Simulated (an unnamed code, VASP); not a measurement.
## Cross-check of TiSb2 (I4/mcm) between VASP and the unnamed code

Aim: how closely do two programs agree when they are given the same cell, functional and k mesh? The cell is taken from a series of runs on this material, whose earlier steps may have relaxed, scaled, displaced or heated it; both programs get it as it stands.

Method: plane waves, with VASP 6.6.1 beside it; PBE, in the unnamed code.

## 1. Starting point

It takes space group I4/mcm (No. 140, tetragonal). Conventional cell: a = 6.703 Å, b = 6.703 Å, c = 5.796 Å, α = 90.00°, β = 90.00°, γ = 90.00°. Nearest to Ti lie 2 Ti at 2.90 Å and 8 Sb at 2.93 Å. Nearest to Sb lie 1 Sb at 2.88 Å and 4 Ti at 2.93 Å. Farther neighbours are not listed.

## 2. The unnamed code: relaxation of cell and atoms, PBE

The unnamed code runs on its default PAW (the set named soft_2) files.

The relaxed volume is the usual yardstick between codes: in a stiff, nearly cubic crystal its relative difference is about their pressure difference at one cell divided by the bulk modulus.

File input.yaml:

```yaml
crystal:
  lattice:
    - [-3.3514553, 3.3514553, 2.8979887]
    - [3.3514553, -3.3514553, 2.8979887]
    - [3.3514553, 3.3514553, -2.8979887]
  atoms:
    - { symbol: Ti, position: [0.25, 0.25, 0.0] }
    - { symbol: Ti, position: [0.75, 0.75, 0.0] }
    - { symbol: Sb, position: [0.65203859, 0.84796141, 0.5] }
    - { symbol: Sb, position: [0.84796141, 0.34796141, 0.19592282] }
    - { symbol: Sb, position: [0.34796141, 0.15203859, 0.5] }
    - { symbol: Sb, position: [0.15203859, 0.65203859, 0.80407718] }
basis:
  ecutwfc: 420
  xc_grid: 2
hamiltonian:
  xc: pbe
kpoints:
  mp_grid: { grid: [9, 9, 9] }
scf:
  occupations: { method: fermi_dirac, width: 0.05 }
  max_iter: 150
output:
  forces: true
  stress: true
relax:
  f_tol: 0.01
  max_steps: 60
  cell: {}
checkpoint:
  write: "../pbe.run"
  compress: false
  write_wavefunctions: false
  write_every: 100000
```

Started as:

```
$ dft run input.yaml --threads 1 --pin off --max-ram 2355MiB --backend cpu --events-out ev --progress --plain --runs-dir out
```

Numbers of over 12 decimals in the logs are rounded to 6 here.

The log of the run:

```text
Engine: dft, x86_64-unknown-linux-gnu
Pseudopotentials: kind: paw
Pseudopotential: Ti, paw, valence charge 12, recommended cutoff 420 eV (normal), Ti.paw
Pseudopotential: Sb, paw, valence charge 15, recommended cutoff 420 eV (normal), Sb.paw
Functional definition: PBE
  parameter kappa = 0.804
  parameter beta = 0.066725
  exchange = pbe_x(kappa = kappa, mu = beta*pi^2/3)
  correlation = pbe_c(beta = beta)
Crystal: 6 atoms, lattice volume = 130.204 Å³
Basis set: ecut = 420 eV, 2545 PW (Γ), exchange–correlation on 80×80×80 points (8 copies of the dense FFT grid, shifted against one another)
Bands: 51, of which v1, the nominal top of the filled ones, is band 42 counted from 1 (41 counted from 0)
Symmetry: 16 space group operations
Space group: I4/mcm (ITA 140), of the structure as read, at distance tolerance 5.1e-5 Å
k-points: 75 of 729
Non-local potential: Ti, projectors of the file, l = 0: 3, l = 1: 2, l = 2: 3, l = 3: 1
Non-local potential: Sb, projectors of the file, l = 0: 2, l = 1: 2, l = 2: 2, l = 3: 2
PAW form: soft (Blöchl's): semilocal exchange-correlation on the pseudo side does not see the compensation charge
PAW one-centre angular grid: Ti, 590 points (default); XC on 64 Gauss nodes
PAW one-centre angular grid: Sb, 590 points (default); XC on 64 Gauss nodes
Initial density: superposition of atomic densities (neutral atoms: chi_scale 0, normalization atom), corrected by the library's trained network
Initial wavefunctions: pseudopotential atomic-orbital guess
Functional: x = pbe(κ = 0.804, μ = 0.219515), c = pbe(β = 0.066725)
SCF iter   1: F=—  HF=-30939.641570 eV  |F-HF|=—  |Δ(HF+E_count)|=         —  Δρ=4.12e-3  dr2=2.15e-2  ethr=1.77e-3  ⟨swp⟩=7.9  Hψ=17381  notcnv=0
preconditioner: auto → Kerker (q_TF=auto, 2.536 Å⁻¹)  [metal: Δε(μ)=0.022 eV  Ē_g=6.271 eV  σ=0.050 eV  W_gap=0.11  n_scr=34 (ndim 8)  ℏωp=17.2 eV  f_vac=0.000  D(μ)=1.63/eV (n_scr^D=12)]
SCF iter   2: F=—  HF=-30939.641517 eV  |F-HF|=—  |Δ(HF+E_count)|=   5.32e-5  Δρ=2.16e-3  dr2=5.52e-3  ethr=2.56e-5  ⟨swp⟩=2.0  Hψ=4857  notcnv=0  defer=16
SCF iter   3: F=—  HF=-30939.642006 eV  |F-HF|=—  |Δ(HF+E_count)|=   4.89e-4  Δρ=3.72e-4  dr2=1.72e-4  ethr=6.57e-6  ⟨swp⟩=2.0  Hψ=4352  notcnv=0  defer=16
SCF iter   4: F=—  HF=-30939.642013 eV  |F-HF|=—  |Δ(HF+E_count)|=   6.92e-6  Δρ=9.37e-5  dr2=1.16e-5  ethr=2.05e-7  ⟨swp⟩=2.0  Hψ=4784  notcnv=0  defer=16
SCF iter   5: F=—  HF=-30939.642016 eV  |F-HF|=—  |Δ(HF+E_count)|=   3.35e-6  Δρ=2.51e-5  dr2=1.10e-6  ethr=1.38e-8  ⟨swp⟩=3.0  Hψ=7027  notcnv=0  defer=16
SCF iter   6: F=-30939.642016 eV  HF=-30939.642016 eV  |F-HF|=2.82e-8  |Δ(HF+E_count)|=   1.18e-7  Δρ=7.68e-6  dr2=9.23e-8  ethr=1.19e-10  ⟨swp⟩=3.2  Hψ=14925  notcnv=0
SCF 1 converged in 6 iterations: F = -30939.642016 eV  dr2 = 9.23e-8
  greatest PAW one-centre occupation: 0.999 electrons in one spin orbital (limit 2), on the Ti atom at site 1 (counted from 0), in its partial waves of l = 0
relax step   1: F+E_penalty+E_count = -30939.64201618 eV  Δ(F+E_penalty+E_count) = +0.000e0 eV  max|allowed force component| = 5.709e-2 eV/Å  Δτ_max = 0.0000 Å  P = +0.828 GPa  Ω = 130.204 Å³  (6 SCF iters, dr2 threshold 1.00e-7 eV, accepted)
[...]
relax step   2: F+E_penalty+E_count = -30939.63639177 eV  Δ(F+E_penalty+E_count) = +5.624e-3 eV  max|allowed force component| = 1.112e-1 eV/Å  Δτ_max = 0.0191 Å  P = -1.006 GPa  Ω = 132.822 Å³  energy of the carried Pulay correction = -5.961e-4 eV  (6 SCF iters, dr2 threshold 6.00e-7 eV, rejected (line search))
[...]
relax step   3: F+E_penalty+E_count = -30939.64584307 eV  Δ(F+E_penalty+E_count) = -3.827e-3 eV  max|allowed force component| = 9.366e-4 eV/Å  Δτ_max = 0.0058 Å  P = +0.009 GPa  Ω = 131.320 Å³  energy of the carried Pulay correction = -2.555e-4 eV  (8 SCF iters, accepted)
[...]
relax step   4: F+E_penalty+E_count = -30939.64608969 eV  Δ(F+E_penalty+E_count) = -2.466e-4 eV  max|allowed force component| = 9.398e-4 eV/Å  Δτ_max = 0.0000 Å  P = +0.007 GPa  Ω = 131.320 Å³  stress off target by 1.13e-2 GPa  SCF on the basis re-selected at this cell (its energy is not comparable with the rows above)  (7 SCF iters)
basis re-selected at this cell: Δ(F+E_penalty+E_count) = -2.466e-4 eV, ΔP = -0.001 GPa vs the last step (what re-selecting the basis moved, of the pressure what is left beyond the Pulay correction that the steps carried, after the strain that the cell walked since its last selection, with what the two solves' SCF thresholds leave and, on support functions, any second-order correction that the steps lacked; it is no m [...]
SCF converged after 7 iterations
Free energy (F): -30939.646090 eV
Harris-Foulkes:  -30939.646090 eV  (|F-HF|=1.46e-11)
Internal energy: -30939.631591 eV  (E = F + TS)
E sigma→0 (E₀):  -30939.638840 eV
Entropy (-TS):   -0.014499 eV (-2.416 meV/atom)
Fermi energy:    13.377331 eV
--- Per-component energies (eV) ---
  E_band       = -792.764736
  E_kinetic    = 1378.472360
  E_local      = -7106.236955  (includes V_loc(G=0)·N_el)
  E_nonlocal   = 1470.792480
  E_hartree    = 3213.500147
  E_xc         = -751.745720
  E_vxc        = -633.422561  (∫ρ·V_xc dr)
  E_paw        = -20402.421981  (= ΣΔE_a)
  E_vpaw       = -2329.370596  (= ΣTr[D̂ρ^β])
  E_aug_tail   = 0.000237  (compensation charges beyond the density's cutoff)
  E_ewald      = -8741.992159
  E_smearing   = -0.014499  (= −TS)
  E_closure    = 0.000000  (closes the sum)
  Σ components = -30939.646090   (vs F -30939.646090, Δ=0.00e0)
--- Forces (eV/Å), atoms counted from 1 ---
  atom   1  Ti    -0.00000000    -0.00000000     0.00000000
  atom   2  Ti    -0.00000000    -0.00000000     0.00000000
  atom   3  Sb     0.00093977    -0.00093977     0.00000000
  atom   4  Sb     0.00093977     0.00093977     0.00000000
  atom   5  Sb    -0.00093977     0.00093977     0.00000000
  atom   6  Sb    -0.00093977    -0.00093977     0.00000000
  max |Σ_I F_I| component: 9.54e-17 eV/Å
--- Stress (GPa, compression-positive) ---
        0.011333       0.000000       0.000000
        0.000000       0.011333       0.000000
        0.000000       0.000000      -0.000724
  P = ⅓ Tr σ = 0.0073 GPa (0.073 kbar)
--- Relaxed structure (3 steps of the walk, 2 accepted, 1 SCFs on fresh bases) ---
  F+E_penalty+E_count = -30939.64608969 eV   max|allowed force component| = 9.398e-4 eV/Å   (the final SCF, on the basis selected at the relaxed cell)
  cell:  # Å, volume = 131.3196 Å³
    - [-3.363974, 3.363974, 2.901112]
    - [3.363974, -3.363974, 2.901112]
    - [3.363974, 3.363974, -2.901112]
  atoms:
    - { symbol: Ti, position: [0.250000, 0.250000, 0] }
    - { symbol: Ti, position: [0.75, 0.75, 0] }
    - { symbol: Sb, position: [0.652654, 0.847346, 0.5] }
    - { symbol: Sb, position: [0.847346, 0.347346, 0.194693] }
    - { symbol: Sb, position: [0.347346, 0.152654, 0.5] }
    - { symbol: Sb, position: [0.152654, 0.652654, 0.805307] }
```

The job ended after 45 s (1 thread of Intel Xeon 6975P-C (Granite Rapids), shared host; peak memory 0.71 GiB).

## 3. VASP: relaxation of cell and atoms, PBE

The same cell, functional, mesh and smearing now go to VASP, with its own data sets.

Lines of VASP's logs that name or quote its potential files are left out.

File INCAR:

```
SYSTEM = TiSb2
PREC = Accurate
ENCUT = 500
EDIFF = 1E-07
NELM = 120
ISMEAR = -1
SIGMA = 0.05
LREAL = .FALSE.
ALGO = Normal
GGA = PE
NBANDS = 28
LASPH = .TRUE.
LORBIT = 11
LWAVE = .FALSE.
LCHARG = .FALSE.
ISIF = 3
IBRION = 2
NSW = 80
EDIFFG = -0.005
GGA_COMPAT = .FALSE.
NELMIN = 4
KPAR = 2
```

File POSCAR:

```
TiSb2
1.0
   -3.3514550000      3.3514550000      2.8979890000
    3.3514550000     -3.3514550000      2.8979890000
    3.3514550000      3.3514550000     -2.8979890000
Ti Sb
2 4
Direct
    0.2499999137      0.2499999137      0.0000000000
    0.7499999137      0.7499999137      0.0000000000
    0.6520385922      0.8479614078      0.5000000000
    0.8479614078      0.3479614078      0.1959228156
    0.3479614078      0.1520385922      0.5000000000
    0.1520385922      0.6520385922      0.8040771844
```

File KPOINTS:

```
Automatic mesh
0
Gamma
9 9 9
0 0 0
```

Potentials, in the order of the species: Ti_sv and Sb (PBE family, release 64).

Started as:

```
$ mpirun -np 2 vasp_std
```

The log of the run:

```text
[banner, memory and clock lines left out]
running    2 mpi-ranks, on    1 nodes
 distrk:  each k-point on    1 cores,    2 groups
 distr:  one band on    1 cores,    1 groups

 POSCAR found type information on POSCAR TiSb
 POSCAR found :  2 types and       6 ions
 LDA part: xc-table for (Slater+PW92), standard interpolation
 POSCAR, INCAR and KPOINTS ok, starting setup
 FFT: planning ... GRIDC
 FFT: planning ... GRID_SOFT
 FFT: planning ... GRID
 WAVECAR not read
 entering main loop
       N       E                     dE             d eps       ncg     rms          rms(c)
DAV:   1     0.426586526226E+03    0.42659E+03   -0.19142E+04  4224   0.148E+03
DAV:   2     0.174481089137E+02   -0.40914E+03   -0.39997E+03  4456   0.417E+02
DAV:   3    -0.320624803297E+02   -0.49511E+02   -0.48573E+02  6944   0.126E+02
DAV:   4    -0.367624636489E+02   -0.47000E+01   -0.46718E+01  6648   0.337E+01
DAV:   5    -0.370483615675E+02   -0.28590E+00   -0.28562E+00  6092   0.679E+00    0.139E+01
DAV:   6    -0.362142933494E+02    0.83407E+00   -0.40810E+01  6116   0.369E+01    0.904E+00
DAV:   7    -0.346998683446E+02    0.15144E+01   -0.15126E+01  5948   0.227E+01    0.485E+00
DAV:   8    -0.345852449955E+02    0.11462E+00   -0.11938E+00  5464   0.768E+00    0.901E-01
DAV:   9    -0.345839925370E+02    0.12525E-02   -0.64226E-02  6484   0.194E+00    0.554E-01
DAV:  10    -0.345843792121E+02   -0.38668E-03   -0.10559E-02  6680   0.846E-01    0.105E-01
DAV:  11    -0.345842393505E+02    0.13986E-03   -0.17533E-03  5808   0.316E-01    0.572E-02
DAV:  12    -0.345842207965E+02    0.18554E-04   -0.16915E-04  6128   0.772E-02    0.501E-03
DAV:  13    -0.345842179540E+02    0.28426E-05   -0.81084E-06  5876   0.242E-02    0.399E-03
DAV:  14    -0.345842181953E+02   -0.24135E-06   -0.50783E-07  5248   0.411E-03    0.150E-03
DAV:  15    -0.345842180884E+02    0.10690E-06   -0.52726E-08  3132   0.191E-03    0.629E-04
DAV:  16    -0.345842180820E+02    0.64410E-08   -0.47253E-08  2980   0.167E-03
   1 F= -.34584218E+02 E0= -.34577267E+02  d E =-.345842E+02
[...]
2 F= -.34586291E+02 E0= -.34579004E+02  d E =-.207323E-02
[...]
3 F= -.34587872E+02 E0= -.34580720E+02  d E =-.365369E-02
[...]
4 F= -.34588270E+02 E0= -.34581039E+02  d E =-.398279E-03
 trial-energy change:   -0.000398  1 .order   -0.000397   -0.000572   -0.000222
 step:   1.4844(harm=  1.5019)  dis= 0.00260  next Energy=   -34.588338 (dE=-0.467E-03)
 bond charge predicted
       N       E                     dE             d eps       ncg     rms          rms(c)
DAV:   1    -0.345884257282E+02   -0.15570E-03   -0.78918E-03  4344   0.792E-01    0.846E-02
DAV:   2    -0.345883853394E+02    0.40389E-04   -0.10364E-03  5668   0.251E-01    0.362E-02
DAV:   3    -0.345883525168E+02    0.32823E-04   -0.22226E-04  6612   0.745E-02    0.306E-02
DAV:   4    -0.345883381555E+02    0.14361E-04   -0.95961E-05  6660   0.738E-02    0.104E-02
DAV:   5    -0.345883391649E+02   -0.10093E-05   -0.10876E-05  5664   0.201E-02    0.705E-03
DAV:   6    -0.345883402043E+02   -0.10394E-05   -0.98959E-07  6772   0.561E-03    0.366E-03
DAV:   7    -0.345883408460E+02   -0.64177E-06   -0.46129E-07  5352   0.475E-03    0.545E-04
DAV:   8    -0.345883409246E+02   -0.78594E-07   -0.47797E-08  2732   0.134E-03
   5 F= -.34588341E+02 E0= -.34581062E+02  d E =-.469148E-03
 curvature:  -0.78 expect dE=-0.190E-05 dE for cont linesearch -0.841E-07
 trial: gam= 0.00221 g(F)=  0.513E-06 g(S)=  0.191E-05 ort = 0.835E-05 (trialstep = 0.103E+01)
 search vector abs. value=  0.247E-05
 reached required accuracy - stopping structural energy minimisation
```

OUTCAR, selected parts (step 3):

```text
ion  position               nearest neighbor table
   1  0.250  0.250  0.000-   2 2.90   2 2.90   3 2.93   6 2.93   4 2.93   5 2.93   5 2.93   3 2.93
                             4 2.93   6 2.93
   2  0.750  0.750  0.000-   1 2.90   1 2.90   5 2.93   3 2.93   6 2.93   4 2.93   3 2.93   4 2.93
                             5 2.93   6 2.93
   3  0.652  0.848  0.500-   5 2.88   1 2.93   2 2.93   2 2.93   1 2.93   5 3.44   5 3.44   6 3.54
                             4 3.54   6 3.54   4 3.54   4 3.60   4 3.60   6 3.60   6 3.60
   4  0.848  0.348  0.196-   6 2.88   1 2.93   2 2.93   2 2.93   1 2.93   6 3.44   6 3.44   3 3.54
                             5 3.54   5 3.54   3 3.54   5 3.60   3 3.60   5 3.60   3 3.60
   5  0.348  0.152  0.500-   3 2.88   2 2.93   1 2.93   1 2.93   2 2.93   3 3.44   3 3.44   6 3.54
                             4 3.54   6 3.54   4 3.54   4 3.60   4 3.60   6 3.60   6 3.60
   6  0.152  0.652  0.804-   4 2.88   1 2.93   2 2.93   2 2.93   1 2.93   4 3.44   4 3.44   5 3.54
                             3 3.54   3 3.54   5 3.54   5 3.60   3 3.60   3 3.60   5 3.60

  LATTYP: Found a body centered tetragonal cell.
 ALAT       =     6.7029100000
 C/A-ratio  =     0.8646957814

 Subroutine GETGRP returns: Found 16 space group operations
 (whereof  8 operations were pure point group operations)

The static configuration has the point symmetry C_4h.
 The point group associated with its full space group is D_4h.

 Found     75 irreducible k-points:

   k-points           NKPTS =     75   k-points in BZ     NKDIM =     75   number of bands    NBANDS=     28

   dimension x,y,z NGX =    42 NGY =   42 NGZ =   42
   dimension x,y,z NGXF=    84 NGYF=   84 NGZF=   84

   ENCUT  =  500.0 eV  36.75 Ry    6.06 a.u.  10.13 10.13 10.13*2*pi/ulx,y,z

   NELECT =      44.0000    total number of electrons

 k-points in reciprocal lattice and weights: Automatic mesh
   0.00000000  0.00000000  0.00000000       0.001
   0.11111111 -0.00000000  0.00000000       0.011
   0.22222222  0.00000000  0.00000000       0.011
   0.33333333  0.00000000 -0.00000000       0.011
   0.44444444  0.00000000  0.00000000       0.011
   0.11111111  0.11111111  0.00000000       0.011
   0.22222222  0.11111111  0.00000000       0.022
   0.33333333  0.11111111 -0.00000000       0.022
   0.44444444  0.11111111 -0.00000000       0.022
[...]
-0.44444444  0.44444444  0.44444444       0.005
  -0.44444444 -0.44444444  0.44444444       0.003

 average (electrostatic) potential at core
       1 -71.5759       2 -71.5759       3 -83.3294       4 -83.3294       5 -83.3294
       6 -83.3294

 E-fermi :   9.4975

 k-point     1 :       0.0000    0.0000    0.0000
  band No.  band energies     occupation
    ...
     18       6.5421      2.00000
     19       6.5421      2.00000
     20       7.0737      2.00000
     21       7.8762      2.00000
     22       8.6280      2.00000
     23       9.8602      0.00141
     24      10.2892      0.00000
     25      10.8549      0.00000
     26      10.8549      0.00000
     27      11.2715      0.00000
    ...

 k-point     2 :       0.1111   -0.0000    0.0000
  band No.  band energies     occupation
    ...
     18       6.8299      2.00000
     19       6.8616      2.00000
     20       7.0659      2.00000
     21       7.8591      2.00000
     22       8.6351      2.00000
     23      10.0652      0.00002
     24      10.2840      0.00000
     25      10.7833      0.00000
     26      10.8271      0.00000
     27      11.2892      0.00000
    ...

 k-point     3 :       0.2222    0.0000    0.0000
  band No.  band energies     occupation
    ...
     18       7.0213      2.00000
     19       7.3885      2.00000
     20       7.7591      2.00000
     21       8.0197      2.00000
     22       8.7007      2.00000
     23      10.2367      0.00000
     24      10.3077      0.00000
     25      10.6201      0.00000
     26      10.6730      0.00000
     27      11.3084      0.00000
    ...

  Total        0.0090485      0.0090485      0.0086085      0.0000000      0.0000000     -0.0000000
  in kB        0.1104671      0.1104671      0.1050958      0.0000000      0.0000000     -0.0000000
  external PRESSURE =       0.1086767 kB  Pullay stress =       0.0000000 kB

  energy-cutoff  :      500.00
  volume of cell :      131.24
      direct lattice vectors                 reciprocal lattice vectors
    -3.364159935  3.364159935  2.898938979     0.000000000  0.148625514  0.172476897
     3.364159935 -3.364159935  2.898938979     0.148625514  0.000000000  0.172476897
     3.364159935  3.364159935 -2.898938979     0.148625514  0.148625514  0.000000000

 POSITION                                       TOTAL-FORCE (eV/Angst)
 -----------------------------------------------------------------------------------
      0.00000      0.00000      1.44947        -0.000000     -0.000000     -0.000000
      0.00000      0.00000      4.34841        -0.000000     -0.000000     -0.000000
      2.33667      1.02749      2.89894        -0.001153      0.001153      0.000000
     -1.02749      2.33667      2.89894        -0.001153     -0.001153     -0.000000
      1.02749      2.33667      0.00000         0.001153     -0.001153     -0.000000
      4.39165      1.02749      0.00000         0.001153      0.001153      0.000000
 -----------------------------------------------------------------------------------
    total drift:                               -0.000008      0.000008      0.000752

  FREE ENERGIE OF THE ION-ELECTRON SYSTEM (eV)
  ---------------------------------------------------
  free  energy   TOTEN  =       -34.5883409246 eV

  energy  without entropy=      -34.5737829230  energy(sigma->0) =      -34.58106192

 reached required accuracy - stopping structural energy minimisation

 total charge
# of ion       s       p       d       tot
------------------------------------------
    1        2.155   6.094   1.986  10.235
    2        2.155   6.094   1.986  10.235
    3        1.156   1.238   0.045   2.439
    4        1.156   1.238   0.045   2.439
    5        1.156   1.238   0.045   2.439
    6        1.156   1.238   0.045   2.439
--------------------------------------------------
tot          8.935  17.140   4.150  30.225

[... 3 further parts left out ...]
```

CONTCAR:

```
TiSb2
   1.00000000000000
    -3.3641599351183915    3.3641599351183915    2.8989389785500812
     3.3641599351183915   -3.3641599351183915    2.8989389785500812
     3.3641599351183915    3.3641599351183915   -2.8989389785500812
  Ti              Sb
     2     4
Direct
     0.2499999137000017    0.2499999137000017    0.0000000000000000
     0.7499999137000017    0.7499999137000017    0.0000000000000000
     0.6527107649315197    0.8472892350684803    0.5000000000000000
     0.8472892350684803    0.3472892350684803    0.1945784701369607
     0.3472892350684803    0.1527107649315197    0.5000000000000000
     0.1527107649315197    0.6527107649315197    0.8054215298630394
```

The run keeps the 16 symmetry operations of its start, so it cannot find a distortion of lower symmetry.

## 4. Side by side

Known differences besides the potentials themselves: the data sets hold 84 valence electrons in the unnamed code (on its default PAW (the set named soft_2) files) and 44 in VASP; the cutoff is 420 eV in the unnamed code and 500 eV in VASP; the unnamed code adds a Pulay correction to the stress that steers its cell, VASP none. Total energies have different zeros and are not compared.

The two programs side by side:

```
                                         quantity  unnamed   VASP  difference
                                      volume (Å³)  131.32  131.24     +0.06 %
edge a after relaxation, in the typed setting (Å)   5.572   5.571     +0.02 %
```

## 5. Outcome

```json
{"difference in volume (relaxation of cell and atoms, PBE)": "0.064 %"}
```

In words: The difference in volume is 0.064 % (relaxation of cell and atoms, PBE), within the 1.2 % picked in this series as the mark of a large difference, as far as the stopping tolerances let one tell. The data sets hold unlike numbers of valence electrons (84 in the unnamed code and 44 in VASP), so part of the differences may come from the potentials. How closely two codes agree says nothing of how well the functional describes the real material.

[Lines on the potential files, build, host, timing and source positions are cut from VASP's logs without a mark.]

[Logs are printed without paths, hosts, clocks, repeated set-up lines and the standing remarks that a program may print on its own settings, such as how far it seeks lower states.]

[Hosts, paths, dates, database ids (printed as entryN), source tags and the programs' standing remarks are cut or masked in the printed files.]

[VASP runs that did not converge can be left out without a line of their own.]
